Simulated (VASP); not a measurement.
# InP (P1) in VASP: notebook, part 2 of 2

VASP 6.6.1.

**3. Single point, PBE**

INCAR

```
PREC     = Accurate       # precision mode
ENCUT    = 520            # plane-wave cutoff, eV
EDIFF    = 1E-7           # SCF threshold, eV
ISMEAR   = -1             # smearing method
SIGMA    = 0.1034         # smearing width, eV
LREAL    = Auto         
LASPH    = True           # aspherical terms in the spheres
NELM     = 60             # most SCF steps
ALGO     = Normal         # electronic algorithm
ISIF     = 2              # what is computed and relaxed
LWAVE    = False          # write WAVECAR
LCHARG   = True           # write CHGCAR
GGA      = PE             # functional
LELF     = True           # ELF
LVHAR    = True         
NBANDS   = 86             # bands
```

KPOINTS

```
Automatic mesh
0
Gamma
  2 2 2
  0.5 0.5 0.5
```

POSCAR

```
InP
1.0
   -6.0769621784     -6.0769621784      0.0000000000
    0.0000000000     -6.0769621784      6.0769621784
   -6.0769621784      0.0000000000      6.0769621784
In P
8 8
Direct
    0.4842658081     -0.0375957581      0.0549899753
   -0.0381170712     -0.0221149969      0.0514158211
    0.3835984875      0.5313565241      0.0294225132
   -0.0761492315      0.4974906724      0.0200193775
    0.4836089832      0.0090244926      0.5209595530
   -0.0247144043     -0.0381994314      0.5521629725
    0.4634818216      0.4709500267      0.5313506001
   -0.0387766935      0.4451527623      0.5712259511
    0.3309553262      0.3538738496      0.3881542999
    0.8310883550      0.3640382209      0.4159526464
    0.3215098996      0.8703622542      0.4122583663
    0.8295575737      0.8255167389      0.4427302526
    0.2819405403      0.3589706396      0.9037048181
    0.7803481182      0.3542900115      0.9344662404
    0.3361579256      0.8734266965      0.9052095173
    0.8245789348      0.8513707751      0.9445986056
```

Potentials or basis: VASP PAW PBE potentials, release 64 (In_d, P).

Run with:

```bash
> cat potpaw_PBE.64/In_d/POTCAR potpaw_PBE.64/P/POTCAR > POTCAR
> mpirun -np 1 vasp_std > vasp.out
```

OUTCAR:

```text
PREC = Accurate
   ENCUT = 520
   EDIFF = 1E-7
   ISMEAR = -1
   LREAL = Auto
   LASPH = True
   NELM = 60
   ISIF = 2
   GGA = PE

 ion  position               nearest neighbor table
   1  0.484  0.962  0.055-  16 2.39  11 2.53  15 2.73  13 2.87   4 3.91
   2  0.962  0.978  0.051-  16 2.60  15 2.63  14 2.68  12 2.75   3 3.75
   3  0.384  0.531  0.029-  15 2.46   9 2.57  14 2.81  13 2.82   2 3.75
   4  0.924  0.497  0.020-  13 2.52  16 2.53  14 2.63  10 2.80   1 3.91   8 3.94
   5  0.484  0.009  0.521-   9 2.46  12 2.48  15 2.70  11 2.88   7 3.93
   6  0.975  0.962  0.552-  11 2.44  12 2.75  16 2.76  10 2.82
   7  0.463  0.471  0.531-  10 2.59  13 2.65   9 2.76  11 2.80   5 3.93
   8  0.961  0.445  0.571-  14 2.59  10 2.59   9 2.63  12 2.67   4 3.94
   9  0.331  0.354  0.388-   5 2.46   3 2.57   8 2.63   7 2.76
  10  0.831  0.364  0.416-   7 2.59   8 2.59   4 2.80   6 2.82
  11  0.322  0.870  0.412-   6 2.44   1 2.53   7 2.80   5 2.88
  12  0.830  0.826  0.443-   5 2.48   8 2.67   6 2.75   2 2.75
  13  0.282  0.359  0.904-   4 2.52   7 2.65   3 2.82   1 2.87
  14  0.780  0.354  0.934-   8 2.59   4 2.63   2 2.68   3 2.81
[... 211 lines left out ...]
 k-point     1 :       0.2500    0.2500    0.2500
  band No.  band energies     occupation
      1     -10.2969      2.00000
      2     -10.2451      2.00000
      3     -10.2171      2.00000
      4     -10.1904      2.00000
      5     -10.1556      2.00000
      6     -10.1331      2.00000
[... 1381 lines left out ...]
     83       7.9188      0.00000
     84       8.1100      0.00000
 [bands above 84 left out]

------------------------ aborting loop because EDIFF is reached ----------------------------------------

  FORCE on cell =-STRESS in cart. coord.  units (eV):
  Direction    XX          YY          ZZ          XY          YZ          ZX
  --------------------------------------------------------------------------------------
  -------------------------------------------------------------------------------------
  Total       -7.2749324     -6.8551173     -6.1960916      0.8266776      2.0134969      3.9568230
  in kB      -25.9686844    -24.4701074    -22.1176416      2.9509182      7.1874023     14.1243220
  external PRESSURE =     -24.1854778 kB  Pullay stress =       0.0000000 kB

 VOLUME and BASIS-vectors are now :
 -----------------------------------------------------------------------------
  energy-cutoff  :      520.00
  volume of cell :      448.84
      direct lattice vectors                 reciprocal lattice vectors
    -6.076962178 -6.076962178  0.000000000    -0.082277952 -0.082277952 -0.082277952
     0.000000000 -6.076962178  6.076962178     0.082277952 -0.082277952  0.082277952
    -6.076962178  0.000000000  6.076962178    -0.082277952  0.082277952  0.082277952

 POSITION                                       TOTAL-FORCE (eV/Angst)
 -----------------------------------------------------------------------------------
     -3.27704     -8.79136      6.18267         1.959458      0.890461      1.104708
     -6.15778    -11.78790      6.25502        -0.224515      0.075390      0.666011
     -2.50991     -5.56015      3.40783        -0.307631      0.637386     -1.685350
     -5.73586     -8.63744      3.14489        -0.621822      0.989953      0.126898
     -6.10473     -2.99372      3.22069         0.115471      1.578560     -0.526450
     -9.28225    -11.77160      9.20030         1.356532      0.616874      0.893557
[... 8 lines left out ...]
     -7.54374     -7.35060     10.80871         0.407563     -0.549527      0.595974
    -10.75122    -10.18468     10.91404        -0.076805     -1.398577     -1.153579
 -----------------------------------------------------------------------------------
    total drift:                               -0.035588      0.031599      0.051886

  FREE ENERGIE OF THE ION-ELECTRON SYSTEM (eV)
  ---------------------------------------------------
  free  energy   TOTEN  =       -65.0693793533 eV

  energy  without entropy=      -65.0634298716  energy(sigma->0) =      -65.06640461
```

OSZICAR:

```text
N       E                     dE             d eps       ncg     rms          rms(c)
DAV:   1     0.153062335630E+04    0.15306E+04   -0.61279E+04  2752   0.187E+03
DAV:   2     0.189867054125E+03   -0.13408E+04   -0.13084E+04  2752   0.505E+02
DAV:   3    -0.476824434973E+02   -0.23755E+03   -0.22543E+03  3104   0.218E+02
DAV:   4    -0.675129528292E+02   -0.19831E+02   -0.19540E+02  3384   0.600E+01
DAV:   5    -0.683062571128E+02   -0.79330E+00   -0.79014E+00  3592   0.117E+01    0.156E+01
DAV:   6    -0.651587555780E+02    0.31475E+01   -0.71194E+00  3572   0.175E+01    0.825E+00
DAV:   7    -0.650739118252E+02    0.84844E-01   -0.27354E+00  4056   0.618E+00    0.315E+00
DAV:   8    -0.650632932497E+02    0.10619E-01   -0.34949E-01  3582   0.376E+00    0.183E+00
DAV:   9    -0.650679455538E+02   -0.46523E-02   -0.49620E-02  3632   0.170E+00    0.639E-01
DAV:  10    -0.650684412820E+02   -0.49573E-03   -0.12580E-02  3744   0.899E-01    0.197E-01
DAV:  11    -0.650691712668E+02   -0.72998E-03   -0.27399E-03  3696   0.278E-01    0.141E-01
DAV:  12    -0.650693027589E+02   -0.13149E-03   -0.34552E-04  4184   0.123E-01    0.566E-02
DAV:  13    -0.650693769188E+02   -0.74160E-04   -0.11414E-04  3424   0.402E-02    0.202E-02
DAV:  14    -0.650693785232E+02   -0.16045E-05   -0.14965E-05  3944   0.181E-02    0.137E-02
DAV:  15    -0.650693795164E+02   -0.99320E-06   -0.31950E-06  2968   0.102E-02    0.598E-03
DAV:  16    -0.650693793619E+02    0.15449E-06   -0.73916E-07  3032   0.429E-03    0.479E-03
DAV:  17    -0.650693793533E+02    0.86056E-08   -0.45674E-07  2304   0.335E-03
   1 F= -.65069379E+02 E0= -.65066405E+02  d E =-.594948E-02
```

stdout:

```text
POSCAR found type information on POSCAR InP
 POSCAR found :  2 types and      16 ions
 scaLAPACK will be used
 LDA part: xc-table for (Slater+PW92), standard interpolation
 POSCAR, INCAR and KPOINTS ok, starting setup
 FFT: planning ... GRIDC
 FFT: planning ... GRID_SOFT
 FFT: planning ... GRID
 WAVECAR not read
 entering main loop
```

Run time: 17 min. Hardware: 1 thread of Intel Xeon Platinum 8559C (Emerald Rapids), shared host; peak memory 0.76 GiB.

What came out:

| Item | Value |
| --- | --- |
| Free energy | -65.0694 eV |
| Pressure | -2.4 GPa |
| Largest force | 2.419 eV/Å |
| Band gap on the k mesh | 0.92 eV (least direct gap 0.94 eV) |

Forces on the atoms (eV/Å):
```
In   1.959  0.890  1.105
In  -0.225  0.075  0.666
In  -0.308  0.637 -1.685
In  -0.622  0.990  0.127
In   0.115  1.579 -0.526
In   1.357  0.617  0.894
In   0.421 -0.052  0.503
In   0.415 -0.009  0.097
P    0.004 -0.461  1.329
P    0.069  0.542 -0.847
P   -1.633 -0.422 -0.572
P   -0.411 -1.260 -0.300
P   -1.225 -1.011 -0.233
P   -0.248 -0.168  0.000
P    0.408 -0.550  0.596
P   -0.077 -1.399 -1.154
```

Stress tensor (GPa, compression positive):
```
-2.60  0.30  1.41
 0.30 -2.45  0.72
 1.41  0.72 -2.21
```

Levels at points of the mesh, in eV from the valence-band top:
```tsv
k point	band 68	band 69	band 70	band 71	band 72	band 73	band 74	band 75	band 76	band 77
(0.25, 0.25, 0.25)	-0.98	-0.74	-0.68	-0.30	-0.02	0.92	1.15	1.51	1.65	1.81
```

Caveat: the atoms stand as in a frame of molecular dynamics; spin-orbit coupling is left out, which moves the levels of the heavy elements; a shifted mesh leaves out Γ, where band edges can lie; forces of over 1 eV/Å act on the atoms, so gaps and moduli don't describe the material at rest.

**4. Single point, PBE**

INCAR

```
SYSTEM = InP
ALGO     = Normal         ! electronic algorithm
EDIFF    = 1E-6           ! SCF threshold, eV
ENCUT    = 520            ! plane-wave cutoff, eV
GGA      = PE             ! functional
ISIF     = 2              ! what is computed and relaxed
ISMEAR   = -1             ! smearing method
LASPH    = .TRUE.         ! aspherical terms in the spheres
LCHARG   = .FALSE.        ! write CHGCAR
LREAL    = Auto         
LWAVE    = .FALSE.        ! write WAVECAR
NBANDS   = 86             ! bands
NELM     = 100            ! most SCF steps
PREC     = Accurate       ! precision mode
SIGMA    = 0.1034         ! smearing width, eV
```

KPOINTS is that of step 3.

POSCAR

```
InP
1.0
   -6.0769621784     -6.0769621784      0.0000000000
    0.0000000000     -6.0769621784      6.0769621784
   -6.0769621784      0.0000000000      6.0769621784
In P
8 8
Direct
    0.4412370723     -0.0232705085      0.0281132242
    0.0163988185     -0.0681402957      0.0301185024
    0.4203020234      0.4764432318      0.0184467990
   -0.0308940544      0.4650902732      0.0066248561
    0.5339589757     -0.0187005442      0.4813932380
   -0.0067452288     -0.0154459576      0.5420755310
    0.5203704429      0.4591679886      0.4547833965
   -0.0344310190      0.4480913193      0.5797343963
    0.3313478743      0.3371150650      0.4259650503
    0.9097100389      0.3308398902      0.3746798866
    0.4360477196      0.8092925965      0.3713091235
    0.9250699338      0.8484964771      0.3728170315
    0.3338013205      0.3713266487      0.8613627741
    0.8569575303      0.3031578025      0.9213619133
    0.3797823538      0.8631189147      0.8663386155
    0.8628424608      0.8472172195      0.8777782128
```

Potentials or basis: VASP PAW PBE potentials, release 64 (In_d, P).

Run with:

```bash
> cat potpaw_PBE.64/In_d/POTCAR potpaw_PBE.64/P/POTCAR > POTCAR
> mpirun -np 1 vasp_std > vasp.out
```

OUTCAR:

```text
SYSTEM = InP
   EDIFF = 1E-6
   ENCUT = 520
   GGA = PE
   ISIF = 2
   ISMEAR = -1
   LASPH = .TRUE.
   LREAL = Auto
   NELM = 100
   PREC = Accurate

 ion  position               nearest neighbor table
   1  0.441  0.977  0.028-  15 2.40  11 2.54  13 2.78  16 2.96   2 3.85
   2  0.016  0.932  0.030-  12 2.44  15 2.58  14 2.62  16 2.76   3 3.72   1 3.85
   3  0.420  0.476  0.018-  13 2.47  15 2.80   9 2.89  14 3.09   2 3.72   4 3.98
   4  0.969  0.465  0.007-  14 2.54  13 2.57  10 2.63  16 2.69   8 3.76   7 3.85   3 3.98
   5  0.534  0.981  0.481-   9 2.58  11 2.69  15 2.71  12 2.75   7 3.94
   6  0.993  0.985  0.542-  16 2.38  10 2.46  12 2.66  11 3.13
   7  0.520  0.459  0.455-   9 2.48  11 2.50  10 2.77  13 2.88   4 3.85   5 3.94
   8  0.966  0.448  0.580-  14 2.41   9 2.58  10 2.73  12 2.90   4 3.76
   9  0.331  0.337  0.426-   7 2.48   8 2.58   5 2.58   3 2.89
  10  0.910  0.331  0.375-   6 2.46   4 2.63   8 2.73   7 2.77
  11  0.436  0.809  0.371-   7 2.50   1 2.54   5 2.69   6 3.13
  12  0.925  0.848  0.373-   2 2.44   6 2.66   5 2.75   8 2.90
  13  0.334  0.371  0.861-   3 2.47   4 2.57   1 2.78   7 2.88
  14  0.857  0.303  0.921-   8 2.41   4 2.54   2 2.62   3 3.09
  15  0.380  0.863  0.866-   1 2.40   2 2.58   5 2.71   3 2.80
[... 212 lines left out ...]
      1     -10.2809      2.00000
      2     -10.2276      2.00000
      3     -10.1919      2.00000
      4     -10.1787      2.00000
      5     -10.1684      2.00000
      6     -10.1557      2.00000
[... 1381 lines left out ...]
     83       7.7442      0.00000
     84       7.9030      0.00000
 [bands above 84 left out]

------------------------ aborting loop because EDIFF is reached ----------------------------------------

  FORCE on cell =-STRESS in cart. coord.  units (eV):
  Direction    XX          YY          ZZ          XY          YZ          ZX
  --------------------------------------------------------------------------------------
  -------------------------------------------------------------------------------------
  Total       -5.6316752     -5.2672723     -3.8269842     -1.5337400      0.3408385     -3.6617779
  in kB      -20.1028942    -18.8021173    -13.6608481     -5.4748565      1.2166610    -13.0711254
  external PRESSURE =     -17.5219532 kB  Pullay stress =       0.0000000 kB

 VOLUME and BASIS-vectors are now :
 -----------------------------------------------------------------------------
  energy-cutoff  :      520.00
  volume of cell :      448.84
      direct lattice vectors                 reciprocal lattice vectors
    -6.076962178 -6.076962178  0.000000000    -0.082277952 -0.082277952 -0.082277952
     0.000000000 -6.076962178  6.076962178     0.082277952 -0.082277952  0.082277952
    -6.076962178  0.000000000  6.076962178    -0.082277952  0.082277952  0.082277952

 POSITION                                       TOTAL-FORCE (eV/Angst)
 -----------------------------------------------------------------------------------
     -2.85222     -8.61693      6.10639        -0.890992     -1.614499      0.729330
     -0.28268     -5.76253      5.84591         1.302883     -0.263112     -0.845903
     -2.66626     -5.44949      3.00743        -1.247031     -0.888539      0.597637
     -5.92948     -8.71556      2.86659        -0.011020     -0.584456      0.256213
     -6.17026     -9.20817      8.88873        -0.387793      0.217116     -0.548851
     -9.33014    -12.01907      9.27727         0.048078     -0.688359     -1.912989
[... 8 lines left out ...]
     -7.57263     -7.55306     10.50985         0.406036      1.262026     -1.508954
    -10.57769    -10.39197     10.48273        -1.140312      1.251060      1.279280
 -----------------------------------------------------------------------------------
    total drift:                               -0.001428      0.026843     -0.029491

  FREE ENERGIE OF THE ION-ELECTRON SYSTEM (eV)
  ---------------------------------------------------
  free  energy   TOTEN  =       -63.8793198523 eV

  energy  without entropy=      -63.8691200962  energy(sigma->0) =      -63.87421997
```

It took 17 min on 1 thread of Intel Xeon Platinum 8559C (Emerald Rapids), shared host; peak memory 0.76 GiB.

Results:

```
Free energy            : -63.8793 eV
Pressure               : -1.8 GPa
Largest force          : 2.145 eV/Å
Band gap on the k mesh : 0.71 eV (least direct gap 0.88 eV)
```

Forces on the atoms (eV/Å):
```
In  -0.891 -1.614  0.729
In   1.303 -0.263 -0.846
In  -1.247 -0.889  0.598
In  -0.011 -0.584  0.256
In  -0.388  0.217 -0.549
In   0.048 -0.688 -1.913
In  -1.256 -0.172  0.498
In   1.416 -1.103 -0.549
P    0.734 -0.659 -1.340
P    0.772  0.001  1.091
P    0.840 -0.021  1.374
P   -0.607  1.859  0.881
P   -0.338  0.337 -1.178
P    0.360  1.067  1.177
P    0.406  1.262 -1.509
P   -1.140  1.251  1.279
```

Caveat: the atoms stand as in a frame of molecular dynamics; spin-orbit coupling is left out, which moves the levels of the heavy elements; a shifted mesh leaves out Γ, where band edges can lie; forces of over 1 eV/Å act on the atoms, so gaps and moduli don't describe the material at rest.

**5. The runs side by side**

| cell | gap on the mesh (eV) | pressure (GPa) | largest force (eV/Å) |
| --- | --- | --- | --- |
| as given, atomic positions A | 0.94 | -2.1 | 2.16 |
| as given, atomic positions B | 0.92 | -2.4 | 2.42 |
| as given, atomic positions C | 0.71 | -1.8 | 2.15 |

Alike in all rows: task single point; level PBE; potentials or basis VASP PAW PBE potentials, release 64 (In_d, P); no spin polarisation; k mesh 2 × 2 × 2, shifted; cutoff (eV) 520; smearing fermi-dirac 0.1034 eV.

Caveats: the atoms stand as in a frame of molecular dynamics; spin-orbit coupling is left out, which moves the levels of the heavy elements; a shifted mesh leaves out Γ, where band edges can lie; forces of over 1 eV/Å act on the atoms, so gaps and moduli don't describe the material at rest.

Total energies depend on the potentials used, so only differences within one code and one set of settings carry meaning.
